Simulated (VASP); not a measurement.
# Si18N24O (a cell with a defect) in VASP: notebook

The runs below take Si18N24O (a cell with a defect) through single point, with PBE.

All numbers are computed with VASP 6.6.1; they aren't measurements. Logs are shortened: lines on timing, memory, paths and dates and some standing lists are left out, and cuts for length are marked.

## 1. The cell of the first run

The cell holds a defect, 43 atoms: a = 7.663 Å, b = 7.663 Å, c = 8.778 Å, α = 90.00°, β = 90.00°, γ = 120.00°.

## 2. Single point, PBE

The input, INCAR:

```
ALGO = Normal ; EDIFF = 1E-6
ENCUT = 520 ; GGA = PE
ISIF = 2 ; ISMEAR = -1
LASPH = True ; LCHARG = False
LREAL = Auto ; LWAVE = False
NBANDS = 126 ; NELECT = 200.0
NELM = 80 ; PREC = Accurate
SIGMA = 0.01
```

The input, KPOINTS:

```
Automatic mesh
0
Gamma
  1 1 1
  0.25 0.25 0.25
```

The input, POSCAR:

```
Si18N24O
1.0
    7.6633883300      0.0000000000      0.0000000000
   -3.8316941700      6.6366889800      0.0000000000
    0.0000000000      0.0000000000      8.7784169900
Si N O
18 24 1
Direct
    0.2327215827      0.8326183458      0.2507373485
    0.4066036404      0.2340326637      0.0844421040
    0.8250475859      0.5961044750      0.0902540858
    0.1728734633      0.4062815070      0.2510374026
    0.5840146656      0.7668109829      0.2487345956
    0.7657265381      0.1731593877      0.0847982046
    0.2258978986      0.8275301158      0.5827778523
    0.4179709038      0.2443643216      0.4185337748
    0.8518854957      0.6632620593      0.4321273419
    0.1762431760      0.4171861915      0.5837123032
    0.6086216025      0.7780888958      0.5765210294
    0.7671970959      0.1872929414      0.4180950853
    0.2306744513      0.8260653794      0.9164743494
    0.4021302769      0.2321175521      0.7497430354
    0.8276342591      0.5877031471      0.7525436542
    0.1731742084      0.4062527275      0.9172279022
    0.5939874990      0.7667305211      0.9134755172
    0.7669120562      0.1742884145      0.7498345097
    0.3253676625      0.6676701309      0.2414074203
    0.6666513110      0.3345076147      0.0852057952
    0.9714789892      0.6816976076      0.2516673567
    0.3029105452      0.9737069222      0.0811977832
    0.6661661840      0.6996686170      0.0824312630
    0.3250361485      0.2964835336      0.2487596571
    0.0284720988      0.3293753868      0.0832952001
    0.7004897395      0.0313819136      0.2511785442
    0.3418346735      0.6767674383      0.5872705758
    0.6754375860      0.3512557251      0.4180891617
    0.9768066459      0.6220811330      0.5969464661
    0.3201470306      0.9774770250      0.4153424250
    0.6183891858      0.6610873303      0.4079561274
    0.3300324939      0.3043153003      0.5853294513
    0.0327906845      0.3349914403      0.4161372152
    0.6948060700      0.0369937480      0.5834453986
    0.3330143116      0.6671855519      0.9152442871
    0.6613204863      0.3290178290      0.7582272530
    0.9681482798      0.6677041840      0.9226251167
    0.2938678033      0.9711686082      0.7519286231
    0.6747452543      0.7005018638      0.7490050891
    0.3301594240      0.3024105855      0.9183910959
    0.0305039613      0.3247322583      0.7529038558
    0.6994649027      0.0286445546      0.9171470220
   -0.0476718505     -0.1008832871      0.4954237199
```

Potentials or basis: VASP PAW PBE potentials, release 64 (Si, N, O).

The run is started by

```bash
$ cat potpaw_PBE.64/Si/POTCAR potpaw_PBE.64/N/POTCAR potpaw_PBE.64/O/POTCAR > POTCAR
$ mpirun -np 1 vasp_std > vasp.out
```

OUTCAR:

```text
EDIFF = 1E-6
   ENCUT = 520
   GGA = PE
   ISIF = 2
   ISMEAR = -1
   LASPH = True
   LREAL = Auto
   NELECT = 200.0
   NELM = 80
   PREC = Accurate

 ion  position               nearest neighbor table
   1  0.233  0.833  0.251-  19 1.73  30 1.74  21 1.74  22 1.76   7 2.92  13 2.93   5 2.98   9 2.99
                             2 3.04   3 3.06   4 3.06   8 3.11
   2  0.407  0.234  0.084-  24 1.73  22 1.74  20 1.74  40 1.75   8 2.93  14 2.94   6 3.01   3 3.01
                             1 3.04   4 3.07  16 3.08  13 3.09
   3  0.825  0.596  0.090-  21 1.72  20 1.75  37 1.75  23 1.76  15 2.97   2 3.01   9 3.03   6 3.04
                             1 3.06   5 3.08  17 3.09  13 3.10
   4  0.173  0.406  0.251-  33 1.72  19 1.74  24 1.75  25 1.76  10 2.92  16 2.93   5 2.98   1 3.06
                            12 3.07   2 3.07   6 3.08   8 3.09
   5  0.584  0.767  0.249-  31 1.70  19 1.73  26 1.76  23 1.77  11 2.88  17 2.94   4 2.98   1 2.98
                             9 3.01   6 3.06   3 3.08
   6  0.766  0.173  0.085-  26 1.74  20 1.74  25 1.75  42 1.76  12 2.93  18 2.94   2 3.01   3 3.04
                             5 3.06   4 3.08  16 3.09  17 3.10
   7  0.226  0.828  0.583-  38 1.76  29 1.77  27 1.78  30 1.78  43 2.54   9 2.82   1 2.92  13 2.93
                            10 2.97  15 3.05  14 3.07   8 3.12  11 3.14
   8  0.418  0.244  0.419-  28 1.72  32 1.77  24 1.78  30 1.79  14 2.91  12 2.92   2 2.93   4 3.09
                             1 3.11  10 3.12   7 3.12
   9  0.852  0.663  0.432-  43 1.67  31 1.79  21 1.80  29 1.85  28 2.08  11 2.74   7 2.82  15 2.86
                             1 2.99   5 3.01   3 3.03
  10  0.176  0.417  0.584-  27 1.74  33 1.75  32 1.78  41 1.78   4 2.92  16 2.93   7 2.97  11 3.08
                            12 3.09  14 3.10  18 3.10   8 3.12
  11  0.609  0.778  0.577-  34 1.75  31 1.75  39 1.79  27 1.79  43 2.42   9 2.74   5 2.88  17 2.96
                            18 3.05  12 3.07  10 3.08  15 3.13   7 3.14
  12  0.767  0.187  0.418-  28 1.72  34 1.76  33 1.77  26 1.80  18 2.91   8 2.92   6 2.93   4 3.07
                            11 3.07  10 3.09
  13  0.231  0.826  0.916-  38 1.74  22 1.75  35 1.75  37 1.76   7 2.93   1 2.93  16 3.02  17 3.04
                            15 3.05  14 3.08   2 3.09   3 3.10
  14  0.402  0.232  0.750-  32 1.73  36 1.74  38 1.74  40 1.76   8 2.91   2 2.94  15 3.03  18 3.04
                            16 3.06   7 3.07  13 3.08  10 3.10
  15  0.828  0.588  0.753-  29 1.71  36 1.74  37 1.76  39 1.77   9 2.86  18 2.96   3 2.97  14 3.03
                             7 3.05  13 3.05  17 3.09  11 3.13
  16  0.173  0.406  0.917-  41 1.73  40 1.74  25 1.75  35 1.75  10 2.93   4 2.93  17 3.02  13 3.02
                            14 3.06   2 3.08  18 3.08   6 3.09
  17  0.594  0.767  0.913-  39 1.74  23 1.75  35 1.75  42 1.75   5 2.94  11 2.96  16 3.02  13 3.04
                            18 3.07  15 3.09   3 3.09   6 3.10
  18  0.767  0.174  0.750-  34 1.72  36 1.74  41 1.76  42 1.76  12 2.91   6 2.94  15 2.96  14 3.04
                            11 3.05  17 3.07  16 3.08  10 3.10
  19  0.325  0.668  0.241-   5 1.73   1 1.73   4 1.74
  20  0.667  0.335  0.085-   2 1.74   6 1.74   3 1.75
  21  0.971  0.682  0.252-   3 1.72   1 1.74   9 1.80
[... 20 lines left out ...]
  42  0.699  0.029  0.917-  17 1.75   6 1.76  18 1.76
  43  0.952  0.899  0.495-   9 1.67  11 2.42   7 2.54

  LATTYP: Found a hexagonal cell.
 ALAT       =     7.6633883300
 C/A-ratio  =     1.1455007383

  Lattice vectors:

 A1 = (   7.6633883300,   0.0000000000,   0.0000000000)
 A2 = (  -3.8316941700,   6.6366889800,   0.0000000000)
 A3 = (   0.0000000000,   0.0000000000,   8.7784169900)

Analysis of symmetry for initial positions (statically):
=====================================================================
 Subroutine PRICEL returns:
 Original cell was already a primitive cell.

 Routine SETGRP: Setting up the symmetry group for a
 hexagonal supercell.

 Subroutine GETGRP returns: Found  1 space group operations
 (whereof  1 operations were pure point group operations)
 out of a pool of 24 trial point group operations.

The static configuration has the point symmetry C_1 .

Analysis of symmetry for dynamics (positions and initial velocities):
=====================================================================
 Subroutine PRICEL returns:
 Original cell was already a primitive cell.

 Routine SETGRP: Setting up the symmetry group for a
 hexagonal supercell.

 Subroutine GETGRP returns: Found  1 space group operations
 (whereof  1 operations were pure point group operations)
 out of a pool of 24 trial point group operations.

The dynamic configuration has the point symmetry C_1 .

 Subroutine INISYM returns: Found  1 space group operations
 (whereof  1 operations are pure point group operations),
 and found     1 'primitive' translations

[... 117 lines left out ...]
     0.000000000  0.150677545  0.000000000     0.000000000  1.000000000  0.000000000
     0.000000000  0.000000000  0.113915755     0.000000000  0.000000000  1.000000000

  Length of vectors
     0.150677545  0.150677545  0.113915755

  Shift w.r.t. Gamma in fractional coordinates (k-lattice)
     0.250000000  0.250000000  0.250000000

 Subroutine IBZKPT returns following result:
 ===========================================

 Found      6 irreducible k-points:

 Following reciprocal coordinates:
            Coordinates               Weight
  0.250000  0.250000  0.250000      2.000000
 -0.250000  0.500000  0.250000      2.000000
  0.500000  0.250000  0.250000      2.000000
 -0.250000 -0.250000  0.250000      2.000000
  0.250000  0.500000  0.250000      2.000000
  0.500000 -0.250000  0.250000      2.000000
   k-points           NKPTS =      6   k-points in BZ     NKDIM =      6   number of bands    NBANDS=    126
   number of dos      NEDOS =    301   number of ions     NIONS =     43
   total plane-waves  NPLWV = 252000
   dimension x,y,z NGX =    60 NGY =   60 NGZ =   70
   dimension x,y,z NGXF=   120 NGYF=  120 NGZF=  140
   ions per type =              18  24   1
   NGX,Y,Z   is equivalent  to a cutoff of  13.02, 13.02, 13.26 a.u.
   NGXF,Y,Z  is equivalent  to a cutoff of  26.03, 26.03, 26.51 a.u.
 SYSTEM =  unknown system
   PREC   = accura    normal or accurate (medium, high low for compatibility)
   ISTART =      0    job   : 0-new  1-cont  2-samecut
   ICHARG =      2    charge: 1-file 2-atom 10-const
   ISPIN  =      1    spin polarized calculation?
   LNONCOLLINEAR =      F non collinear calculations
   LSORBIT =      F    spin-orbit coupling
   LASPH  =      T    aspherical Exc in radial PAW
   ENCUT  =  520.0 eV  38.22 Ry    6.18 a.u.  14.25 14.25 16.32*2*pi/ulx,y,z
   NELM   =     80;   NELMIN=  2; NELMDL= -5     # of ELM steps
   EDIFF  = 0.1E-05   stopping-criterion for ELM
   LREAL  =      T    real-space projection
   EDIFFG = 0.1E-04   stopping-criterion for IOM
   NSW    =      0    number of steps for IOM
   IBRION =     -1    ionic relax: 0-MD 1-quasi-New 2-CG
   NFREE  =      0    steps in history (QN), initial steepest desc. (CG)
   ISIF   =      2    stress and relaxation
   ISYM   =      2    0-nonsym 1-usesym 2-fastsym
   POTIM  = 0.5000    time-step for ionic-motion
   TEBEG  =    0.0;   TEEND  =   0.0 temperature during run
   PSTRESS=    0.0 pullay stress
   NELECT =     200.0000    total number of electrons
   NUPDOWN=      -1.0000    fix difference up-down
   EMIN   =  10.00;   EMAX   =-10.00  energy-range for DOS
   EFERMI =   0.00;   METHOD = LEGACY
   ISMEAR =    -1;   SIGMA  =   0.01  broadening in eV -4-tet -1-fermi 0-gaus
   EFERMI_NEDOS =   21; number of points for ismear=-14 and -15
   IALGO  =     38    algorithm
   IMIX   =      4    mixing-type and parameters
     AMIX     =   0.40;   BMIX     =  1.00
     AMIX_MAG =   1.60;   BMIX_MAG =  1.00
  volume/ion in A,a.u.               =      10.38        70.07
  Fermi-wavevector in a.u.,A,eV,Ry     =   1.252628  2.367123 21.348575  1.569076
  Thomas-Fermi vector in A             =   2.386519
   LORBIT       =      0    0 simple, 1 ext, 2 COOP (PROOUT), +10 PAW based schemes
   GGA     = PE    functional components
   LHFCALC =     F    Hartree Fock is set to
   AEXX    =    0.0000 exact exchange contribution
   IVDW    =     0    specifies the selected vdW correction
   LEPSILON=     F    determine dielectric tensor
   LRPA    =     F    only Hartree local field effects (RPA)
 non-spin polarized calculation
  energy-cutoff  :      520.00
  volume of cell :      446.47
 maximum number of plane-waves:     12026
 NGX is ok and might be reduce to    60
   NGX = 29   NGY = 29   NGZ = 33

 number of electron     199.9999998 magnetization

 Free energy of the ion-electron system (eV)
  ---------------------------------------------------
  ext. energy  EPLUGINS =         0.00000000
  ---------------------------------------------------
  free energy    TOTEN  =      -331.06098760 eV

  energy without entropy =     -331.06098760  energy(sigma->0) =     -331.06098760

 E-fermi :   7.9641     XC(G=0): -10.9287

 val. band max:        7.7297062520   @ k =   0.2500   0.2500   0.2500
 cond. band min:      11.2587586065   @ k =  -0.2500  -0.2500   0.2500
 fundamental gap:      3.5290523545
 Fermi energy:         7.9641094466

 k-point     1 :       0.2500    0.2500    0.2500
  band No.  band energies     occupation
      1     -11.1049      2.00000
      2     -10.6520      2.00000
      3     -10.6222      2.00000
      4     -10.4100      2.00000
      5     -10.0427      2.00000
      6      -9.9580      2.00000
[... 679 lines left out ...]
    111      12.3841      0.00000
    112      12.4587      0.00000
 [bands above 112 left out]

------------------------ aborting loop because EDIFF is reached ----------------------------------------

  FORCE on cell =-STRESS in cart. coord.  units (eV):
  Direction    XX          YY          ZZ          XY          YZ          ZX
  --------------------------------------------------------------------------------------
  -------------------------------------------------------------------------------------
  Total       24.3344938     18.5491966     21.2856894      0.2936529     -1.8026025      1.5930906
  in kB       87.3261661     66.5651908     76.3853016      1.0537955     -6.4687751      5.7169258
  external PRESSURE =      76.7588862 kB  Pullay stress =       0.0000000 kB

 VOLUME and BASIS-vectors are now :
 -----------------------------------------------------------------------------
  energy-cutoff  :      520.00
  volume of cell :      446.47
      direct lattice vectors                 reciprocal lattice vectors
     7.663388330  0.000000000  0.000000000     0.130490582  0.075338772  0.000000000
    -3.831694170  6.636688980  0.000000000     0.000000000  0.150677545  0.000000000
     0.000000000  0.000000000  8.778416990     0.000000000  0.000000000  0.113915755

 POSITION                                       TOTAL-FORCE (eV/Angst)
 -----------------------------------------------------------------------------------
     -1.40690      5.52583      2.20108        -0.103209     -0.102597     -0.004053
      2.21922      1.55320      0.74127        -0.039561      0.087782     -0.000211
      4.03857      3.95616      0.79229         0.021644     -0.019476      0.004016
     -0.23195      2.69636      2.20371        -0.031174      0.012267      0.007586
      1.53735      5.08909      2.18350         0.031137     -0.106426     -0.009553
      5.20457      1.14921      0.74439         0.095465      0.100374     -0.026758
[... 35 lines left out ...]
      5.25051      0.19010      8.05110        -0.035058      0.095315      0.011557
      3.85292      5.96716      4.34904        -0.146347      0.073071      0.093986
 -----------------------------------------------------------------------------------
    total drift:                               -0.000915      0.002193      0.001598

  FREE ENERGIE OF THE ION-ELECTRON SYSTEM (eV)
  ---------------------------------------------------
  free  energy   TOTEN  =      -331.0609875960 eV

  energy  without entropy=     -331.0609875960  energy(sigma->0) =     -331.06098760
```

Wall time 18 min (1 thread of AMD EPYC 7R43 (Zen 3), shared host); peak memory 0.61 GiB.

What came out:

```yaml
Free_energy: -331.0610 eV
Largest_force: 0.199 eV/Å
```

Forces on the atoms (eV/Å):
```
Si  -0.103 -0.103 -0.004
Si  -0.040  0.088  0.000
Si   0.022 -0.019  0.004
Si  -0.031  0.012  0.008
Si   0.031 -0.106 -0.010
Si   0.095  0.100 -0.027
Si   0.004 -0.144  0.012
Si  -0.055  0.095 -0.018
Si   0.079 -0.110 -0.054
Si  -0.040  0.011 -0.007
Si   0.124 -0.034  0.026
Si   0.130  0.080  0.004
Si  -0.095 -0.107  0.043
Si  -0.005  0.103  0.002
Si   0.011 -0.006  0.008
Si  -0.023  0.017  0.014
Si   0.033 -0.100  0.005
Si   0.092  0.111  0.009
N   -0.010 -0.002  0.008
N    0.021  0.018  0.009
N    0.082  0.097 -0.004
N    0.027 -0.083 -0.015
N   -0.038  0.022 -0.004
N    0.029 -0.020 -0.013
N   -0.084 -0.099  0.009
N   -0.053  0.063  0.004
N   -0.028  0.014  0.005
N    0.028  0.005 -0.009
N    0.140  0.123 -0.071
N   -0.038 -0.090  0.040
N   -0.037 -0.028 -0.079
N    0.037 -0.010  0.026
N   -0.067 -0.099  0.010
N   -0.064  0.083 -0.001
N   -0.032 -0.002  0.010
N    0.007  0.009  0.009
N    0.107  0.104 -0.015
N    0.009 -0.065 -0.019
N   -0.032  0.010 -0.004
N    0.032 -0.013  0.006
N   -0.084 -0.095 -0.025
N   -0.035  0.095  0.012
O   -0.146  0.073  0.094
```

Caveat: the k points lie up to 0.95 Å⁻¹ apart; the cell carries a net charge on a neutralising background, which shifts energy and pressure; the cell is charged against a uniform background, so pressure and absolute levels hang on convention.

## 3. Single point, PBE

The input, INCAR:

```
SYSTEM = Si18N24O
PREC = Accurate
ENCUT = 520
EDIFF = 1E-6
ISMEAR = -1
SIGMA = 0.01
LREAL = Auto
LASPH = .TRUE.
NELM = 120
ALGO = Normal
ISIF = 2
LWAVE = .FALSE.
LCHARG = .TRUE.
GGA = PE
LELF = .TRUE.
LVHAR = .TRUE.
NELECT = 200.0
NBANDS = 126
GGA_COMPAT = .FALSE.
ISYM = -1
```

The input, KPOINTS:

```
explicit points
1
Reciprocal
  0.25000000   0.25000000   0.25000000 1
```

The input, POSCAR:

```
Si18N24O
1.0
    7.6633883300      0.0000000000      0.0000000000
   -3.8316941700      6.6366889800      0.0000000000
    0.0000000000      0.0000000000      8.7784169900
Si N O
18 24 1
Direct
    0.2313504810      0.8340645857      0.2521169313
    0.4071892065      0.2335982102      0.0835193296
    0.8258322728      0.5984424439      0.0886171412
    0.1736872205      0.4067026426      0.2499247062
    0.5807352044      0.7618212186      0.2461153168
    0.7662956457      0.1728317063      0.0846454692
    0.2471759895      0.8267680755      0.5846518432
    0.4194654788      0.2494530746      0.4176394860
    0.8372735315      0.6423915657      0.4282115835
    0.1857140985      0.4217860919      0.5832826714
    0.6446109337      0.7910521749      0.5661803511
    0.7712620986      0.1872237873      0.4186036978
    0.2361168369      0.8274355605      0.9175465731
    0.4076932573      0.2336294661      0.7498713608
    0.8366933334      0.5952429773      0.7517977524
    0.1752394730      0.4070596612      0.9161942516
    0.5971058075      0.7685310639      0.9093490924
    0.7696753973      0.1783887583      0.7490887720
    0.3226993327      0.6683750004      0.2394928584
    0.6681177018      0.3357830472      0.0859438091
    0.9699647807      0.6866450116      0.2524508596
    0.3056640294      0.9741062318      0.0822979786
    0.6666856513      0.7008339421      0.0788589020
    0.3197593291      0.2903190247      0.2464919325
    0.0291131568      0.3298299192      0.0823899048
    0.7002470550      0.0295963621      0.2520162093
    0.3578620325      0.6784735627      0.5850786086
    0.6788466879      0.3517185745      0.4181199287
    0.9878104000      0.6402380053      0.5928841517
    0.3102791472      0.9786576821      0.4179971988
    0.5994603804      0.6341171007      0.3978472872
    0.3296059885      0.2998823485      0.5862720603
    0.0363135238      0.3358611191      0.4167885635
    0.6894157829      0.0416234094      0.5837102518
    0.3361517654      0.6674351280      0.9141358213
    0.6683134606      0.3363186408      0.7570644450
    0.9737402917      0.6701242948      0.9233664818
    0.3030261240      0.9727509257      0.7528822161
    0.6820284743      0.7038456229      0.7487156497
    0.3308797411      0.3011663631      0.9173259997
    0.0341043650      0.3296264689      0.7507088691
    0.7013726902      0.0310393271      0.9158801486
   -0.1074521844     -0.1214885503      0.5021485375
```

Potentials or basis: VASP PAW PBE potentials, release 64 (Si, N, O).

The run is started by

```bash
$ cat potpaw_PBE.64/Si/POTCAR potpaw_PBE.64/N/POTCAR potpaw_PBE.64/O/POTCAR > POTCAR
$ mpirun -np 1 vasp_std > vasp.out
```

Run time: 3.2 min. Hardware: 1 thread of Intel Xeon Platinum 8259CL at 2.50GHz (Skylake/Cascade Lake), shared host; peak memory 0.54 GiB.

Results (log left out):

```
Free energy   : -331.5845 eV
Largest force : 0.089 eV/Å
```

Forces on the atoms (eV/Å):
```
Si   0.002 -0.005 -0.005
Si   0.001 -0.005 -0.002
Si  -0.003 -0.001 -0.001
Si   0.001 -0.002 -0.003
Si  -0.007  0.011 -0.016
Si   0.003  0.008 -0.006
Si  -0.007  0.014  0.001
Si  -0.018 -0.006  0.003
Si   0.043 -0.068 -0.039
Si   0.004 -0.022  0.000
Si  -0.073 -0.008  0.043
Si   0.013 -0.006  0.003
Si  -0.002 -0.001  0.000
Si  -0.002 -0.002  0.002
Si  -0.008 -0.009  0.011
Si   0.006 -0.001  0.001
Si  -0.002  0.006  0.001
Si   0.003  0.003  0.003
N    0.000  0.001  0.002
N   -0.001  0.001 -0.001
N    0.002  0.002  0.002
N   -0.001  0.001  0.003
N    0.001  0.001  0.003
N    0.001  0.005 -0.001
N    0.001 -0.002  0.000
N    0.001 -0.009  0.002
N    0.006  0.004  0.000
N    0.002  0.008 -0.001
N   -0.003  0.010 -0.002
N    0.001  0.001  0.000
N    0.009  0.010  0.005
N    0.000  0.004  0.001
N   -0.006 -0.002  0.000
N    0.008 -0.005 -0.004
N    0.000  0.000  0.001
N   -0.001  0.004  0.000
N   -0.001  0.001 -0.002
N    0.000  0.000 -0.002
N    0.003  0.001 -0.001
N    0.000  0.000  0.002
N   -0.006 -0.001 -0.001
N    0.003 -0.004  0.000
O    0.028  0.061 -0.001
```

Levels at points of the mesh, in eV from the Fermi level:
```tsv
k point	band 96	band 97	band 98	band 99	band 100	band 101	band 102	band 103	band 104	band 105
(0.25, 0.25, 0.25)	-1.42	-1.19	-1.04	-0.87	-0.24	3.72	3.89	4.08	4.18	4.28
```

Caveat: the cell carries a net charge on a neutralising background, which shifts energy and pressure; the cell is charged against a uniform background, so pressure and absolute levels hang on convention.

(Continued in part 2 of 2.)
